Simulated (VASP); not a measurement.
Here is a VASP 6.6.1 calculation.

Contents of INCAR:

```
ALGO = Fast
EDIFF = 1E-6
ENCUT = 520
GGA = PS
ISIF = 2
ISMEAR = 0
LASPH = T
LCHARG = T
LELF = T
LREAL = F
LVHAR = T
LWAVE = F
NBANDS = 16
NELM = 100
PREC = Accurate
SIGMA = 0.15
```

Contents of KPOINTS:

```
k-points
0
Gamma
  14 14 14
```

POSCAR

```
SbPb
1.0
    0.0000000000      3.0664060107      3.0664060107
    3.0664060107      0.0000000000      3.0664060107
    3.0664060107      3.0664060107      0.0000000000
Sb Pb
1 1
Direct
    0.5000000000      0.5000000000      0.5000000000
    0.0000000000      0.0000000000      0.0000000000
```

Potentials or basis: VASP PAW PBE potentials, release 64 (Sb, Pb_d).

Command:

```bash
$ cat potpaw_PBE.64/Sb/POTCAR potpaw_PBE.64/Pb_d/POTCAR > POTCAR
$ mpirun -np 1 vasp_std > vasp.out
```

Task: Predict the pressure.

Result: 3.5 GPa.

Task: Predict the band gap on the k mesh.

Result: None (metal or under the smearing width).

Caveat: the PAW data sets were made with another functional, which shifts forces and pressure a little. Spin-orbit coupling is left out, which matters for the levels of Pb, Sb.

Run time: the PBEsol single point behind this (2 atoms in its input) took 29 s of wall time on one MPI rank of Intel Xeon 6975P-C (Granite Rapids). The host was shared with other jobs, which can slow a run.
